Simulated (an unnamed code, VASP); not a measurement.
# Cross-check of ZnS2 between VASP and the unnamed code, part 2 of 2

Wanted: the spread between two codes on one cell, functional and k mesh. The cell is taken from a series of runs on this material, whose earlier steps may have relaxed, scaled, displaced or heated it; both programs get it as it stands.

VASP 6.6.1 and the unnamed code.

So far. Step 2 (VASP: single point, HSE06): The run ends at a pressure of 0.08 GPa, with forces up to 0.22 eV/Å.

## Step 3: unnamed code: single point, HSE06

Level of this step: the unnamed code beside VASP: Kohn-Sham DFT, plane waves, HSE06 (unnamed code).

The unnamed code runs on its default PAW (the set named soft_2) files.

The same cell, functional and mesh now go to the unnamed code, which takes its cutoff from its data sets.

The input, input.yaml:

```yaml
crystal:
  lattice:
    - [5.94543046, 0.0, 0.0]
    - [0.0, 5.94543046, 0.0]
    - [0.0, 0.0, 5.94543046]
  atoms:
    - { symbol: Zn, position: [0.5, 0.5, 0.0] }
    - { symbol: Zn, position: [0.5, 0.0, 0.5] }
    - { symbol: Zn, position: [0.0, 0.5, 0.5] }
    - { symbol: Zn, position: [0.0, 0.0, 0.0] }
    - { symbol: S, position: [0.10024639, 0.89975361, 0.39975361] }
    - { symbol: S, position: [0.89975361, 0.39975361, 0.10024639] }
    - { symbol: S, position: [0.39975361, 0.10024639, 0.89975361] }
    - { symbol: S, position: [0.60024639, 0.60024639, 0.60024639] }
    - { symbol: S, position: [0.89975361, 0.10024639, 0.60024639] }
    - { symbol: S, position: [0.10024639, 0.60024639, 0.89975361] }
    - { symbol: S, position: [0.60024639, 0.89975361, 0.10024639] }
    - { symbol: S, position: [0.39975361, 0.39975361, 0.39975361] }
kpoints:
  mp_grid: { grid: [4, 4, 4] }
  band_path:
    path:
      - [0.0, 0.0, 0.0]
      - [0.0, 0.5, 0.0]
      - [0.5, 0.5, 0.0]
      - [0.5, 0.5, 0.5]
      - [0.5, 0.0, 0.0]
      - [0.2, 0.2, 0.2]
    npoints: 1
hamiltonian:
  xc: hse06
scf:
  occupations: { method: fixed }
  n_extra_bands: 8
output:
  eigenvalues: true
```

On the command line:

```sh
dft run input.yaml --threads 24 --pin off --max-ram 82944MiB --backend cuda --events-out ev --progress --plain --runs-dir out --devices 1 --max-vram 78GiB
```

Numbers of over 12 decimals in the logs are rounded to 6 here.

What it wrote:

```text
scf.n_extra_bands = 8 over 48 filled bands (N_el = 96.0): the run solves 56 bands
GPUs: using 1 of 1 available (devices: 1).
Engine: dft, aarch64-unknown-linux-gnu
Pseudopotentials: kind: paw
Pseudopotential: Zn, paw, valence charge 12, recommended cutoff 420 eV (normal), Zn.paw
Pseudopotential: S, paw, valence charge 6, recommended cutoff 420 eV (normal), S.paw
Functional definition: HSE06
  parameter a = 0.25
  parameter omega = 0.11/bohr
  exchange = pbe_x - a*pbe_x_sr(omega) + a*exact_x_sr(omega)
  correlation = pbe_c
davidson cushion auto → on  (no smearing: the cushion is to keep the highest requested band from converging to the state above it; pin scf.eigensolver.cushion to override)
[...]
Crystal: 12 atoms, lattice volume = 210.160 Å³
Basis set: ecut = 420 eV, 4067 PW (Γ)
Bands: 56, of which v1, the nominal top of the filled ones, is band 48 counted from 1 (47 counted from 0)
Symmetry: 24 space group operations
Space group: Pa-3 (ITA 205), of the structure as read, at distance tolerance 5.9e-5 Å
k-points: 11 of 64
Non-local potential: Zn, projectors of the file, l = 0: 2, l = 1: 2, l = 2: 3, l = 3: 1
Non-local potential: S, projectors of the file, l = 0: 2, l = 1: 2, l = 2: 2
PAW form: soft (Blöchl's): semilocal exchange-correlation on the pseudo side does not see the compensation charge
PAW frozen core: Zn, regenerated for the run's functional, and the local potential with it (the file was generated under x = pbe(κ = 0.804, μ = 0.219515), c = pbe(β = 0.066725))
PAW frozen core: S, regenerated for the run's functional, and the local potential with it (the file was generated under x = pbe(κ = 0.804, μ = 0.219515), c = pbe(β = 0.066725))
PAW one-centre angular grid: Zn, 590 points (default); XC on 64 Gauss nodes
PAW one-centre angular grid: S, 110 points (default); XC on 64 Gauss nodes
Initial density: superposition of atomic densities (neutral atoms: chi_scale 0, normalization atom), corrected by the library's trained network
Initial wavefunctions: pseudopotential atomic-orbital guess
[...]
Functional: x = pbe(κ = 0.804, μ = 0.219515), c = pbe(β = 0.066725), warm-up for x = pbe(κ = 0.804, μ = 0.219515) + 0.25 (exact − pbe) at short range (hse, ω = 0.207870 Å⁻¹), c = pbe(β = 0.066725); HSE06 as pw.x's `hse` composes it (authors' and Libxc's form: `xc: wpbeh`)
SCF iter   1: F=—  HF=-20497.025329 eV  |F-HF|=—  |Δ(HF+E_count)|=         —  Δρ=2.53e-3  dr2=9.97e-3  ethr=1.77e-3  ⟨swp⟩=7.5  Hψ=3044  notcnv=0
preconditioner: auto → none  [insulator: Δε(μ)=1.424 eV  Ē_g=9.407 eV  n_scr=56 (ndim 8)  ℏωp=25.1 eV  f_vac=0.000]
SCF iter   2: F=—  HF=-20497.030740 eV  |F-HF|=—  |Δ(HF+E_count)|=   5.41e-3  Δρ=1.30e-3  dr2=2.72e-3  ethr=1.04e-5  ⟨swp⟩=5.4  Hψ=2519  notcnv=0
[...]
SCF iter   4: F=-20497.030373 eV  HF=-20497.030320 eV  |F-HF|=5.37e-5  |Δ(HF+E_count)|=   3.14e-4  Δρ=1.56e-4  dr2=2.50e-5  ethr=3.32e-8  ⟨swp⟩=3.2  Hψ=3156  notcnv=0
eigensolver tolerance schedule: the retry pair's looser diagonalisation over-reported the residual by 0.27 of it (diagonalisation noise at 0.31 of the residual, at the tolerance the schedule requests for it); recorded, not acted on — ethr = c·dr2/N_el stays at c = 1.0e-1
SCF 1 stopped early in 4 iterations: F = -20497.030373 eV  dr2 = 2.50e-5
  greatest PAW one-centre occupation: 0.988 electrons in one spin orbital (limit 2), on the Zn atom at site 3 (counted from 0), in its partial waves of l = 2
[...]
Exchange kernel: α = 0.2500, screened, ω = 0.2079 Å⁻¹, Wigner–Seitz truncation, v(0) = 1046.7535 eV·Å³, q-mesh 4×4×4, nearest image of the exchange supercell L = 23.78 Å, pair-density grid 30×30×30, without the augmentation charges, whose exchange is taken in its separable form by FFT convolution over the k-point mesh (sized by the pseudopotential files, 40×40×40 at the most), smooth part of the exact exchange by density-matrix convolution in up to 6.79 GiB of GPU memory as planned if the GPU has room (build and FFT work areas not counted)
Frozen-core exchange: fock
SCF iter   1: F=—  HF=-20501.866502 eV  |F-HF|=—  |Δ(HF+E_count)|=         —  Δρ=1.88e-2  dr2=3.70e-1  ethr=2.61e-7  ⟨swp⟩=9.1  Hψ=4554  notcnv=0
preconditioner: auto → none  [insulator: Δε(μ)=2.478 eV  Ē_g=11.776 eV  n_scr=56 (ndim 8)  ℏωp=25.1 eV  f_vac=0.000]
SCF iter   2: F=—  HF=-20501.761388 eV  |F-HF|=—  |Δ(HF+E_count)|=   1.05e-1  Δρ=2.88e-3  dr2=3.09e-2  ethr=2.61e-7  ⟨swp⟩=6.6  Hψ=3362  notcnv=0
[...]
SCF iter   6: F=-20501.800445 eV  HF=-20501.800446 eV  |F-HF|=1.32e-6  |Δ(HF+E_count)|=   4.16e-4  Δρ=4.04e-5  dr2=5.79e-6  ethr=2.61e-7  ⟨swp⟩=4.0  Hψ=2057  notcnv=0
SCF 2 stopped early in 6 iterations: F = -20501.800445 eV  dr2 = 5.79e-6
  greatest PAW one-centre occupation: 0.990 electrons in one spin orbital (limit 2), on the Zn atom at site 2 (counted from 0), in its partial waves of l = 2
hybrid outer 1: dexx = +7.017e-2 eV, tail = 1.82e-4 eV
[...]
Exchange kernel: α = 0.2500, screened, ω = 0.2079 Å⁻¹, Wigner–Seitz truncation, v(0) = 1046.7535 eV·Å³, q-mesh 4×4×4, nearest image of the exchange supercell L = 23.78 Å, pair-density grid 30×30×30, without the augmentation charges, whose exchange is taken in its separable form by FFT convolution over the k-point mesh (sized by the pseudopotential files, 40×40×40 at the most), smooth part of the exact exchange by density-matrix convolution in up to 6.79 GiB of GPU memory as planned if the GPU has room (build and FFT work areas not counted)
Frozen-core exchange: fock
SCF iter   1: F=—  HF=-20501.797609 eV  |F-HF|=—  |Δ(HF+E_count)|=         —  Δρ=8.49e-5  dr2=1.02e-5  ethr=9.46e-7  ⟨swp⟩=2.6  Hψ=1390  notcnv=0
[...]
iter 2 solved again at ethr=5.69e-10 eV; its pass at ethr=8.76e-9 eV (dr2=5.46e-7 eV) is discarded
SCF iter   2: F=—  HF=-20501.797609 eV  |F-HF|=—  |Δ(HF+E_count)|=   2.07e-7  Δρ=2.27e-5  dr2=1.18e-6  ethr=5.69e-10  ⟨swp⟩=2.0  Hψ=3495  notcnv=0
SCF iter   3: F=—  HF=-20501.797614 eV  |F-HF|=—  |Δ(HF+E_count)|=   4.66e-6  Δρ=1.38e-5  dr2=2.76e-7  ethr=5.69e-10  ⟨swp⟩=4.7  Hψ=2219  notcnv=0  defer=3
SCF iter   4: F=-20501.797613 eV  HF=-20501.797613 eV  |F-HF|=2.84e-9  |Δ(HF+E_count)|=   1.04e-7  Δρ=1.85e-6  dr2=1.79e-8  ethr=2.58e-10  ⟨swp⟩=3.0  Hψ=1661  notcnv=0
SCF 3 converged in 4 iterations: F = -20501.797613 eV  dr2 = 1.79e-8
[...]
hybrid outer 2: dexx = +4.959e-6 eV, tail = 1.10e-7 eV, Δε = 2.72e-3 eV (about 8.05e-5 eV left of the loop's levels)
[...]
NSCF: frozen V_eff on 6 k-points
hybrid SCF converged: 2 outer / 10 inner (+4 warm-up), last move |dexx| = 4.96e-6 eV, tail = 1.10e-7 eV
Stability not checked: this state was not tested for a lower state beside it, because the functional holds exact exchange (a hybrid, or Hartree-Fock), whose exchange loop this test does not read (fock_operator; see scf.lower_state_search)
Free energy (F): -20501.797613 eV
Frozen-core exchange: fock
Harris-Foulkes:  -20501.797613 eV  (|F-HF|=2.84e-9)
Internal energy: -20501.797613 eV  (E = F + TS)
E sigma→0 (E₀):  -20501.797613 eV
Fermi energy:    7.516035 eV
--- Per-component energies (eV) ---
  E_band       = -12.974183
  E_kinetic    = 1377.899083
  E_local      = -8202.910210  (includes V_loc(G=0)·N_el)
  E_nonlocal   = 2712.733467
  E_hartree    = 3427.782709
  E_xc         = -1056.930294
  E_vxc        = -726.402128  (∫ρ·V_xc dr)
  E_exx        = -257.908622  (= α·E_x^exact, valence–valence)
  E_paw        = -12151.757930  (= ΣΔE_a)
  E_vpaw       = -1514.042540  (= ΣTr[D̂ρ^β])
  E_aug_tail   = -0.001439  (compensation charges beyond the density's cutoff)
  E_ewald      = -6352.520257
  E_core_change = 1.815879  (= ΣΔE_core)
  E_smearing   = -0.000000  (= −TS)
  E_closure    = -0.000000  (closes the sum)
  Σ components = -20501.797613   (vs F -20501.797613, Δ=0.00e0)
--- Band table (eV; the first three rows and the last of 11) ---
  k-point 0: bands = [... 44 lower, 6.7663, 6.7663, 7.5160, 7.5160, 10.4069, 11.1746, 11.6660, 11.6660, ... 4 higher]
  k-point 1: bands = [... 44 lower, 6.5069, 6.5532, 6.9932, 7.4761, 10.4902, 10.6274, 11.1660, 11.2659, ... 4 higher]
  k-point 2: bands = [... 44 lower, 5.6347, 5.6347, 7.3092, 7.3092, 10.5994, 10.5994, 10.6362, 10.6362, ... 4 higher]
  k-point 10: bands = [... 44 lower, 5.1021, 5.1021, 5.1021, 5.1021, 10.6720, 10.6720, 10.6720, 10.6720, ... 4 higher]
```

Elapsed: 9.2 s, on 1 × NVIDIA GB200 (shared by up to 2 runs) with 24 threads of Arm Neoverse V2, shared host; peak memory 1.8 GiB.

## Step 4: Comparison

Known differences besides the potentials themselves: exact exchange at q = 0 is treated differently, which shows on coarse meshes; VASP keeps PBE cores, the unnamed code makes them for the functional; fixed occupations in the unnamed code, narrow Gaussian smearing in VASP; the cutoff is 420 eV in the unnamed code and 400 eV in VASP; VASP takes a coarser grid for exact exchange (PRECFOCK = Fast). Total energies have different zeros and are not compared.

The two programs side by side:

| quantity | unnamed code | VASP | difference |
| --- | --- | --- | --- |
| gap on the k mesh (eV) | 2.519 | 2.524 | -0.005 |

A gap on the mesh is an upper bound, since the band edges may lie between its points.

## Step 5: Summary of results

```json
{
  "difference in gap on the k mesh (single point, HSE06)": "-0.0050 eV"
}
```

In words: The difference in gap on the k mesh is -0.0050 eV (single point, HSE06), within the 0.08 eV picked in this series as the mark of a large difference. Such differences can come from data sets, numerical settings and the points named under the comparisons, not from the functional's error against experiment.

[Lines on the potential files, build, host, timing and source positions are cut from VASP's logs without a mark.]

[Logs are printed without paths, hosts, clocks, repeated set-up lines and the standing remarks that a program may print on its own settings, such as how far it seeks lower states.]

[Hosts, paths, dates, database ids (printed as entryN), source tags and the programs' standing remarks are cut or masked in the printed files.]

[VASP runs that did not converge can be left out without a line of their own.]
